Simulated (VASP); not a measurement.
# Al2Cu6Cl in VASP: single point with PBE+D3(BJ)

Aim: the single point of Al2Cu6Cl with PBE+D3(BJ).

All numbers are computed with VASP 6.6.1; they aren't measurements. Logs are shortened: lines on timing, memory, paths and dates and some standing lists are left out, and cuts for length are marked.

## 1. The cell of the first run

The cell holds a slab with vacuum, 9 atoms: a = 3.624 Å, b = 3.624 Å, c = 22.866 Å, α = 90.00°, β = 90.00°, γ = 90.00°.

## 2. Single point, PBE+D3(BJ)

INCAR

```
SYSTEM = Al2Cu6Cl
PREC     = Accurate       ! precision mode
ENCUT    = 520            ! plane-wave cutoff, eV
EDIFF    = 1E-6           ! SCF threshold, eV
ISMEAR   = 0              ! smearing method
SIGMA    = 0.1            ! smearing width, eV
LREAL    = .FALSE.        ! projectors in reciprocal space
LASPH    = .TRUE.         ! aspherical terms in the spheres
NELM     = 120            ! most SCF steps
ALGO     = Normal         ! electronic algorithm
ISIF     = 2              ! what is computed and relaxed
LWAVE    = .FALSE.        ! write WAVECAR
LCHARG   = .FALSE.        ! write CHGCAR
LDIPOL   = .TRUE.       
IDIPOL   = 3            
DIPOL    = 0.5 0.5 0.321
GGA      = PE             ! functional
IVDW     = 12             ! dispersion correction
NBANDS   = 50             ! bands
GGA_COMPAT= .FALSE.      
NELMDL   = -8
```

KPOINTS

```
regular mesh
0
G
  7 7 1
  0 0 0
```

POSCAR

```
Al2Cu6Cl
1.0
    3.6239330429      0.0000000000      0.0000000000
    0.0000000000      3.6239330429      0.0000000000
    0.0000000000      0.0000000000     22.8658970397
Cu Al Cl
6 2 1
Direct
    0.5000000000      0.0000000000      0.1749330014
    0.0000000000      0.5000000000      0.1749330014
    0.5000000000      0.5000000000      0.2541761870
    0.5000000000      0.0000000000      0.3332094758
    0.0000000000      0.5000000000      0.3332094758
    0.5000000000      0.5000000000      0.4111126144
    0.0000000000      0.0000000000      0.2541761870
    0.0000000000      0.0000000000      0.4139744451
    0.1666666667      0.3333333333      0.5364275462
```

Potentials or basis: VASP PAW PBE potentials, release 64 (Cu, Al, Cl).

On the command line:

```sh
$ cat potpaw_PBE.64/Cu/POTCAR potpaw_PBE.64/Al/POTCAR potpaw_PBE.64/Cl/POTCAR > POTCAR
$ mpirun -np 1 vasp_std > vasp.out
```

OUTCAR:

```text
SYSTEM = Al2Cu6Cl
   PREC = Accurate
   ENCUT = 520
   EDIFF = 1E-6
   ISMEAR = 0
   LREAL = .FALSE.
   LASPH = .TRUE.
   NELM = 120
   ISIF = 2
   GGA = PE
   IVDW = 12
   NELMDL = -8
 IVDW          = 12

 ion  position               nearest neighbor table
   1  0.500  0.000  0.175-   2 2.56   2 2.56   2 2.56   2 2.56   3 2.56   7 2.56   7 2.56   3 2.56

   2  0.000  0.500  0.175-   1 2.56   1 2.56   1 2.56   1 2.56   7 2.56   7 2.56   3 2.56   3 2.56

   3  0.500  0.500  0.254-   4 2.56   5 2.56   4 2.56   5 2.56   7 2.56   7 2.56   7 2.56   7 2.56
                             2 2.56   1 2.56   2 2.56   1 2.56
   4  0.500  0.000  0.333-   6 2.54   6 2.54   7 2.56   3 2.56   3 2.56   7 2.56   5 2.56   5 2.56
                             5 2.56   5 2.56   8 2.59   8 2.59
   5  0.000  0.500  0.333-   6 2.54   6 2.54   7 2.56   7 2.56   3 2.56   3 2.56   4 2.56   4 2.56
                             4 2.56   4 2.56   8 2.59   8 2.59
   6  0.500  0.500  0.411-   4 2.54   5 2.54   4 2.54   5 2.54   8 2.56   8 2.56   8 2.56   8 2.56

   7  0.000  0.000  0.254-   4 2.56   5 2.56   5 2.56   4 2.56   3 2.56   3 2.56   3 2.56   3 2.56
                             1 2.56   2 2.56   2 2.56   1 2.56
   8  0.000  0.000  0.414-   6 2.56   6 2.56   6 2.56   6 2.56   5 2.59   4 2.59   4 2.59   5 2.59

   9  0.167  0.333  0.536-

  LATTYP: Found a simple tetragonal cell.
 ALAT       =     3.6239330429
 C/A-ratio  =     6.3096908163

  Lattice vectors:

 A1 = (   3.6239330429,   0.0000000000,   0.0000000000)
 A2 = (   0.0000000000,   3.6239330429,   0.0000000000)
 A3 = (   0.0000000000,   0.0000000000,  22.8658970397)

Analysis of symmetry for initial positions (statically):
=====================================================================
 Subroutine PRICEL returns:
 Original cell was already a primitive cell.

 Routine SETGRP: Setting up the symmetry group for a
 simple tetragonal supercell.

 Subroutine GETGRP returns: Found  1 space group operations
 (whereof  1 operations were pure point group operations)
 out of a pool of 16 trial point group operations.

The static configuration has the point symmetry C_1 .

Analysis of symmetry for dynamics (positions and initial velocities):
=====================================================================
 Subroutine PRICEL returns:
 Original cell was already a primitive cell.

 Routine SETGRP: Setting up the symmetry group for a
 simple tetragonal supercell.
[... 131 lines left out ...]
   EMIN   =  10.00;   EMAX   =-10.00  energy-range for DOS
   EFERMI =   0.00;   METHOD = LEGACY
   ISMEAR =     0;   SIGMA  =   0.10  broadening in eV -4-tet -1-fermi 0-gaus
   EFERMI_NEDOS =   21; number of points for ismear=-14 and -15
   IALGO  =     38    algorithm
   IMIX   =      4    mixing-type and parameters
     AMIX     =   0.40;   BMIX     =  1.00
     AMIX_MAG =   1.60;   BMIX_MAG =  1.00
  volume/ion in A,a.u.               =      33.37       225.17
  Fermi-wavevector in a.u.,A,eV,Ry     =   1.048981  1.982287 14.971326  1.100361
  Thomas-Fermi vector in A             =   2.183925
   LORBIT       =      0    0 simple, 1 ext, 2 COOP (PROOUT), +10 PAW based schemes
   GGA     = PE    functional components
   LHFCALC =     F    Hartree Fock is set to
   AEXX    =    0.0000 exact exchange contribution
   IVDW    =    12    specifies the selected vdW correction
   LEPSILON=     F    determine dielectric tensor
   LRPA    =     F    only Hartree local field effects (RPA)
 non-spin polarized calculation
 Gauss-broadening in eV      SIGMA  =   0.10
  energy-cutoff  :      520.00
  volume of cell :      300.30
 maximum number of plane-waves:      8133
   NGX = 13   NGY = 13   NGZ = 85

 dipolmoment           0.000000      0.000000     -0.058572 electrons x Angstroem

 number of electron      78.9999901 magnetization

 dipolmoment           0.000000      0.000000      0.236182 electrons x Angstroem

 Free energy of the ion-electron system (eV)
  ---------------------------------------------------
  ext. energy  EPLUGINS =         0.00000000
  ---------------------------------------------------
  free energy    TOTEN  =       -30.86442823 eV

  energy without entropy =      -30.82134053  energy(sigma->0) =      -30.84288438

 E-fermi :  -0.7542     XC(G=0):  -5.5466

 val. band max:       -0.7553875163   @ k =   0.4286   0.1429   0.0000
 cond. band min:      -0.7478067919   @ k =  -0.4286   0.1429   0.0000
 fundamental gap:      0.0075807244
 Fermi energy:        -0.7542297715

 k-point     1 :       0.0000    0.0000    0.0000
  band No.  band energies     occupation
      1     -13.7857      2.00000
      2     -10.8154      2.00000
      3      -9.1258      2.00000
      4      -6.7507      2.00000
      5      -5.9104      2.00000
      6      -5.5147      2.00000
[... 1261 lines left out ...]
     49       3.9037      0.00000
     50       4.7084      0.00000

 [... further k-points ...]

------------------------ aborting loop because EDIFF is reached ----------------------------------------

 vacuum level on the upper side and lower side of the slab       (xc-potential included)         1.478        -1.604

 Edisp (eV)   -3.29548

 E8    (eV) :    -1.4676

  FORCE on cell =-STRESS in cart. coord.  units (eV):
  Direction    XX          YY          ZZ          XY          YZ          ZX
  --------------------------------------------------------------------------------------
  -------------------------------------------------------------------------------------
  Total      -1.70276    -2.22914    -6.44223    -0.39501    -0.58647    -0.09424
  in kB      -9.08481   -11.89321   -34.37147    -2.10751    -3.12903    -0.50282
  external pressure =      -18.45 kB  Pullay stress =        0.00 kB

 VOLUME and BASIS-vectors are now :
 -----------------------------------------------------------------------------
  energy-cutoff  :      520.00
  volume of cell :      300.30
      direct lattice vectors                 reciprocal lattice vectors
     3.623933043  0.000000000  0.000000000     0.275943288  0.000000000  0.000000000
     0.000000000  3.623933043  0.000000000     0.000000000  0.275943288  0.000000000
     0.000000000  0.000000000 22.865897040     0.000000000  0.000000000  0.043733250

 POSITION                                       TOTAL-FORCE (eV/Angst)
 -----------------------------------------------------------------------------------
      1.81197      0.00000      4.00000        -0.000107      0.003835      0.148817
      0.00000      1.81197      4.00000         0.005545      0.001167      0.154771
      1.81197      1.81197      5.81197         0.014086      0.018298     -0.051690
      1.81197      0.00000      7.61913        -0.050824      0.007161      0.203600
      0.00000      1.81197      7.61913        -0.000782     -0.042396      0.139726
      1.81197      1.81197      9.40046        -0.084449     -0.019754      0.461427
      0.00000      0.00000      5.81197        -0.001201     -0.003489     -0.361261
      0.00000      0.00000      9.46590         0.160074      0.239102      1.279532
      0.60399      1.20798     12.26590        -0.042342     -0.203926     -1.974922
 -----------------------------------------------------------------------------------
    total drift:                               -0.000086      0.000077     -0.002033

  FREE ENERGIE OF THE ION-ELECTRON SYSTEM (eV)
  ---------------------------------------------------
  free  energy   TOTEN  =       -34.1599046970 eV

  energy  without entropy=      -34.1168169976  energy(sigma->0) =      -34.13836085

 vacuum level on the upper side and lower side of the slab         6.972         3.792
```

OSZICAR:

```text
N       E                     dE             d eps       ncg     rms          rms(c)
DAV:   1     0.698961484810E+03    0.69896E+03   -0.32247E+04  2500   0.171E+03
DAV:   2     0.519919179677E+02   -0.64697E+03   -0.62133E+03  2552   0.388E+02
DAV:   3    -0.318009111693E+02   -0.83793E+02   -0.76383E+02  3180   0.179E+02
[... 33 lines left out ...]
DAV:  37    -0.308644168521E+02   -0.91777E-05   -0.24429E-06  1892   0.110E-02    0.534E-03
DAV:  38    -0.308644215688E+02   -0.47167E-05   -0.71464E-07  1698   0.964E-03    0.215E-03
DAV:  39    -0.308644260325E+02   -0.44636E-05   -0.41329E-07  1680   0.443E-03    0.170E-03
DAV:  40    -0.308644276345E+02   -0.16020E-05   -0.13981E-07  1754   0.758E-03    0.172E-03
DAV:  41    -0.308644282254E+02   -0.59090E-06   -0.66686E-08  1680   0.225E-03
   1 F= -.34159905E+02 E0= -.34138361E+02  d E =-.430877E-01
```

Run time: 31 min. Hardware: 1 thread of Oxide Virtual Turin-like, shared host; peak memory 0.51 GiB.

Results:

- Free energy: -34.1599 eV
- Largest force: 1.986 eV/Å
- Band gap on the k mesh: zero (an odd number of electrons rules out a gap without spin polarisation)
- Dispersion energy per atom: -0.366 eV

Forces in eV/Å, atoms in the order of the input:
```
Cu   0.000  0.004  0.149
Cu   0.006  0.001  0.155
Cu   0.014  0.018 -0.052
Cu  -0.051  0.007  0.204
Cu  -0.001 -0.042  0.140
Cu  -0.084 -0.020  0.461
Al  -0.001 -0.003 -0.361
Al   0.160  0.239  1.280
Cl  -0.042 -0.204 -1.975
```

Levels at points of the mesh, in eV from the Fermi level:
| k point | band 35 | band 36 | band 37 | band 38 | band 39 | band 40 | band 41 | band 42 | band 43 | band 44 |
| --- | --- | --- | --- | --- | --- | --- | --- | --- | --- | --- |
| (0.00, 0.00, 0.00) | -1.38 | -0.45 | -0.18 | -0.10 | 0.73 | 0.77 | 1.01 | 2.87 | 2.90 | 4.34 |
